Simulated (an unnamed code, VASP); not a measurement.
# HfO2 in two plane-wave programs, part 2 of 2

One calculation is typed for both programs; each brings its own data sets and cutoff. How far apart do they land?

VASP 6.6.1 and the unnamed code.

So far: The starting structure; VASP: single point, PBE.

**3. The unnamed code: single point, PBE**

Level of this step: the unnamed code beside VASP: Kohn-Sham DFT, plane waves, PBE (unnamed code).

The unnamed code runs on its default PAW (the set named soft_2) files.

The same cell, functional, mesh and smearing now go to the unnamed code, which takes its cutoff from its data sets.

The input, input.yaml:

```yaml
crystal:
  lattice:
    - [0.0, 5.0647615616, 5.0647615616]
    - [5.0647615616, 0.0, 5.0647615616]
    - [5.0647615616, 5.0647615616, 0.0]
  atoms:
    - { symbol: Hf, position: [0.0, 0.0, 0.0] }
    - { symbol: Hf, position: [0.0, 0.0, 0.5] }
    - { symbol: Hf, position: [0.0, 0.5, 0.0] }
    - { symbol: Hf, position: [0.0, 0.5, 0.5] }
    - { symbol: Hf, position: [0.5, 0.0, 0.0] }
    - { symbol: Hf, position: [0.5, 0.0, 0.5] }
    - { symbol: Hf, position: [0.5, 0.5, 0.0] }
    - { symbol: Hf, position: [0.5, 0.5, 0.5] }
    - { symbol: O, position: [0.375, 0.375, 0.375] }
    - { symbol: O, position: [0.375, 0.375, 0.875] }
    - { symbol: O, position: [0.375, 0.875, 0.375] }
    - { symbol: O, position: [0.375, 0.875, 0.875] }
    - { symbol: O, position: [0.875, 0.375, 0.375] }
    - { symbol: O, position: [0.875, 0.375, 0.875] }
    - { symbol: O, position: [0.875, 0.875, 0.375] }
    - { symbol: O, position: [0.875, 0.875, 0.875] }
    - { symbol: O, position: [0.125, 0.125, 0.125] }
    - { symbol: O, position: [0.125, 0.125, 0.625] }
    - { symbol: O, position: [0.125, 0.625, 0.125] }
    - { symbol: O, position: [0.125, 0.625, 0.625] }
    - { symbol: O, position: [0.625, 0.125, 0.125] }
    - { symbol: O, position: [0.625, 0.125, 0.625] }
    - { symbol: O, position: [0.625, 0.625, 0.125] }
    - { symbol: O, position: [0.625, 0.625, 0.625] }
hamiltonian:
  xc: pbe
  pseudopotentials: { kind: paw }
kpoints:
  mp_grid: { grid: [2, 2, 2] }
scf:
  occupations: { method: gaussian, width: 0.05 }
  n_extra_bands: 10
output:
  forces: true
  stress: true
  eigenvalues: true
```

Run with:

```sh
$ dft run input.yaml --threads 8 --pin off --max-ram 18432MiB --backend cpu --events-out ev --progress --plain --runs-dir out
```

Numbers of over 12 decimals in the logs are rounded to 6 here.

Output:

```text
scf.n_extra_bands = 10 over 152 filled bands (N_el = 304.0): the run solves 162 bands
Engine: dft, aarch64-unknown-linux-gnu
Pseudopotentials: kind: paw
Pseudopotential: Hf, paw, valence charge 26, recommended cutoff 420 eV (normal), Hf.paw
Pseudopotential: O, paw, valence charge 6, recommended cutoff 420 eV (normal), O.paw
Functional definition: PBE
  parameter kappa = 0.804
  parameter beta = 0.066725
  exchange = pbe_x(kappa = kappa, mu = beta*pi^2/3)
  correlation = pbe_c(beta = beta)
Crystal: 24 atoms, lattice volume = 259.841 Å³
Basis set: ecut = 420 eV, 5029 PW (Γ), exchange–correlation on 96×96×96 points (8 copies of the dense FFT grid, shifted against one another)
Bands: 162, of which v1, the nominal top of the filled ones, is band 152 counted from 1 (151 counted from 0)
Symmetry: 384 space group operations
Space group: Fm-3m (ITA 225), of the structure as read, at distance tolerance 6.4e-5 Å
k-points: 3 of 8
Non-local potential: Hf, projectors of the file, l = 0: 3, l = 1: 2, l = 2: 2, l = 3: 3
Non-local potential: O, projectors of the file, l = 0: 2, l = 1: 2, l = 2: 1
PAW form: soft (Blöchl's): semilocal exchange-correlation on the pseudo side does not see the compensation charge
PAW one-centre angular grid: Hf, 590 points (default); XC on 64 Gauss nodes
PAW one-centre angular grid: O, 110 points (default); XC on 64 Gauss nodes
Initial density: superposition of atomic densities (neutral atoms: chi_scale 0, normalization atom), corrected by the library's trained network
Initial wavefunctions: pseudopotential atomic-orbital guess
Functional: x = pbe(κ = 0.804, μ = 0.219515), c = pbe(β = 0.066725)
SCF iter   1: F=—  HF=-134891.194289 eV  |F-HF|=—  |Δ(HF+E_count)|=         —  Δρ=2.37e-3  dr2=1.02e-2  ethr=1.77e-3  ⟨swp⟩=4.7  Hψ=1648  notcnv=0
preconditioner: auto → Resta (q_TF=auto, 2.801 Å⁻¹)  ε∞=6.6  [insulator: Δε(μ)=3.811 eV  Ē_g=16.560 eV  σ=0.050 eV  W_gap=1.00  n_scr=112 (ndim 8)  ℏωp=39.1 eV  f_vac=0.062  D(μ)=0.00/eV (n_scr^D=0)  ε∞_Penn≈6.6]
SCF iter   2: F=—  HF=-134891.197090 eV  |F-HF|=—  |Δ(HF+E_count)|=   2.80e-3  Δρ=1.06e-3  dr2=1.39e-3  ethr=3.36e-6  ⟨swp⟩=2.0  Hψ=1028  notcnv=0
SCF iter   3: F=—  HF=-134891.199363 eV  |F-HF|=—  |Δ(HF+E_count)|=   2.27e-3  Δρ=5.66e-4  dr2=5.86e-4  ethr=4.57e-7  ⟨swp⟩=3.0  Hψ=1014  notcnv=0
SCF iter   4: F=—  HF=-134891.200408 eV  |F-HF|=—  |Δ(HF+E_count)|=   1.05e-3  Δρ=1.48e-4  dr2=7.21e-5  ethr=1.93e-7  ⟨swp⟩=2.0  Hψ=930  notcnv=0
SCF iter   5: F=—  HF=-134891.199404 eV  |F-HF|=—  |Δ(HF+E_count)|=   1.00e-3  Δρ=9.01e-5  dr2=2.02e-5  ethr=2.37e-8  ⟨swp⟩=2.0  Hψ=919  notcnv=0
SCF iter   6: F=—  HF=-134891.199435 eV  |F-HF|=—  |Δ(HF+E_count)|=   3.14e-5  Δρ=2.57e-5  dr2=1.76e-6  ethr=6.63e-9  ⟨swp⟩=2.0  Hψ=827  notcnv=0
SCF iter   7: F=-134891.199437 eV  HF=-134891.199437 eV  |F-HF|=4.06e-8  |Δ(HF+E_count)|=   2.38e-6  Δρ=3.71e-6  dr2=1.60e-8  ethr=3.29e-11  ⟨swp⟩=5.7  Hψ=2425  notcnv=0
SCF 1 converged in 7 iterations: F = -134891.199437 eV  dr2 = 1.60e-8
  greatest PAW one-centre occupation: 0.999 electrons in one spin orbital (limit 2), on the Hf atom at site 7 (counted from 0), in its partial waves of l = 3
SCF converged after 7 iterations
Free energy (F): -134891.199437 eV
Harris-Foulkes:  -134891.199437 eV  (|F-HF|=4.06e-8)
Internal energy: -134891.199437 eV  (E = F + TS)
E sigma→0 (E₀):  -134891.199437 eV
Fermi energy:    18.019660 eV
--- Per-component energies (eV) ---
  E_band       = 450.152024
  E_kinetic    = 6180.694007
  E_local      = -45813.972123  (includes V_loc(G=0)·N_el)
  E_nonlocal   = -9177.463681
  E_hartree    = 21031.311425
  E_xc         = -3584.560148
  E_vxc        = -3642.043998  (∫ρ·V_xc dr)
  E_paw        = -57942.669734  (= ΣΔE_a)
  E_vpaw       = 10840.264617  (= ΣTr[D̂ρ^β])
  E_aug_tail   = 0.040097  (compensation charges beyond the density's cutoff)
  E_ewald      = -45584.579280
  E_smearing   = -0.000000  (= −TS)
  E_closure    = 0.000000  (closes the sum)
  Σ components = -134891.199437   (vs F -134891.199437, Δ=0.00e0)
--- Forces (eV/Å), atoms counted from 1 ---
  atom   1  Hf     0.00000000    -0.00000000     0.00000000
  atom   2  Hf     0.00000000    -0.00000000     0.00000000
  atom   3  Hf    -0.00000000    -0.00000000     0.00000000
  atom   4  Hf     0.00000000    -0.00000000     0.00000000
  atom   5  Hf    -0.00000000    -0.00000000    -0.00000000
  atom   6  Hf    -0.00000000    -0.00000000    -0.00000000
  atom   7  Hf    -0.00000000    -0.00000000    -0.00000000
  atom   8  Hf     0.00000000    -0.00000000    -0.00000000
  atom   9  O      0.00000000     0.00000000    -0.00000000
  atom  10  O      0.00000000    -0.00000000     0.00000000
  atom  11  O      0.00000000    -0.00000000     0.00000000
  atom  12  O      0.00000000    -0.00000000    -0.00000000
  atom  13  O      0.00000000    -0.00000000    -0.00000000
  atom  14  O      0.00000000    -0.00000000    -0.00000000
  atom  15  O     -0.00000000    -0.00000000     0.00000000
  atom  16  O      0.00000000     0.00000000    -0.00000000
  atom  17  O     -0.00000000    -0.00000000     0.00000000
  atom  18  O      0.00000000     0.00000000     0.00000000
  atom  19  O      0.00000000     0.00000000     0.00000000
  atom  20  O     -0.00000000    -0.00000000    -0.00000000
  atom  21  O      0.00000000    -0.00000000     0.00000000
  atom  22  O      0.00000000    -0.00000000     0.00000000
  atom  23  O      0.00000000    -0.00000000     0.00000000
  atom  24  O      0.00000000     0.00000000     0.00000000
  max |Σ_I F_I| component: 1.52e-17 eV/Å
--- Stress (GPa, compression-positive) ---
        4.963734      -0.000000      -0.000000
        0.000000       4.963734       0.000000
       -0.000000      -0.000000       4.963734
  P = ⅓ Tr σ = 4.9637 GPa (49.637 kbar)
--- Band table (eV) ---
  k-point 0: bands = [... 148 lower, 15.5044, 16.1228, 16.1228, 16.1228, 19.9165, 19.9165, 19.9165, 20.0117, ... 6 higher]
  k-point 1: bands = [... 148 lower, 14.9207, 14.9207, 14.9207, 14.9207, 20.6304, 20.6304, 20.6304, 20.6304, ... 6 higher]
  k-point 2: bands = [... 148 lower, 15.4116, 15.4116, 15.9126, 15.9126, 20.4579, 20.4579, 20.4579, 20.4579, ... 6 higher]
```

It took 2.4 s on 8 threads of Arm Neoverse N1, shared host; peak memory 0.87 GiB.

The run ends at a pressure of 4.96 GPa.

**4. Comparison**

Known differences besides the PAW data sets themselves: the data sets hold 304 valence electrons in the unnamed code (default PAW (the set named soft_2) files) and 128 in VASP; the cutoff is 420 eV in the unnamed code and 400 eV in VASP (PREC = Normal, projectors in real space); VASP leaves aspherical gradient terms in its spheres out (LASPH is not set), the unnamed code keeps them. Total energies have different zeros and are not compared.

The two programs side by side:

| quantity | unnamed code | VASP | difference |
| --- | --- | --- | --- |
| pressure (GPa) | 4.96 | -5.55 | +10.51 |
| gap on the k mesh (eV) | 3.794 | 3.767 | +0.026 |

The unnamed code's pressure holds a Pulay correction of 0.89 GPa; VASP's holds none.

**5. Looking for the cause**

The difference is large enough to ask for its cause, so further runs change the set-up of one program at a time, as the table lists.

| run | difference in pressure (GPa) |
| --- | --- |
| as above | 11 |
| unnamed code's larger PAW set (cutoff 900 eV) | 11 |
| norm-conserving potentials (cutoff 1240 eV) | 10 |

Wall times of the further runs, in the table's order: the unnamed code 8 s and the unnamed code 10 s, on 8 threads of Arm Neoverse N1, shared host.

**6. What came out**

```yaml
difference_in_pressure_single_point_pbe: 11 GPa
```

**Reading.** The difference in pressure is 11 GPa (single point, PBE), beyond the 1 GPa picked in this series as the mark of a large difference. For single point, PBE: no further run halves the difference in pressure; only the unnamed code's side was varied, and the unnamed code's runs with other potentials lie closer to each other than to VASP, which for this quantity points to VASP's side; this was not tested here. Differences of this kind measure data sets and numerical settings, not the functional's error against experiment.

[Lines on the potential files, build, host, timing and source positions are cut from VASP's logs without a mark.]

[Logs are printed without paths, hosts, clocks, repeated set-up lines and the standing remarks that a program may print on its own settings, such as how far it seeks lower states.]

[Hosts, paths, dates, database ids (printed as entryN), source tags and the programs' standing remarks are cut or masked in the printed files.]
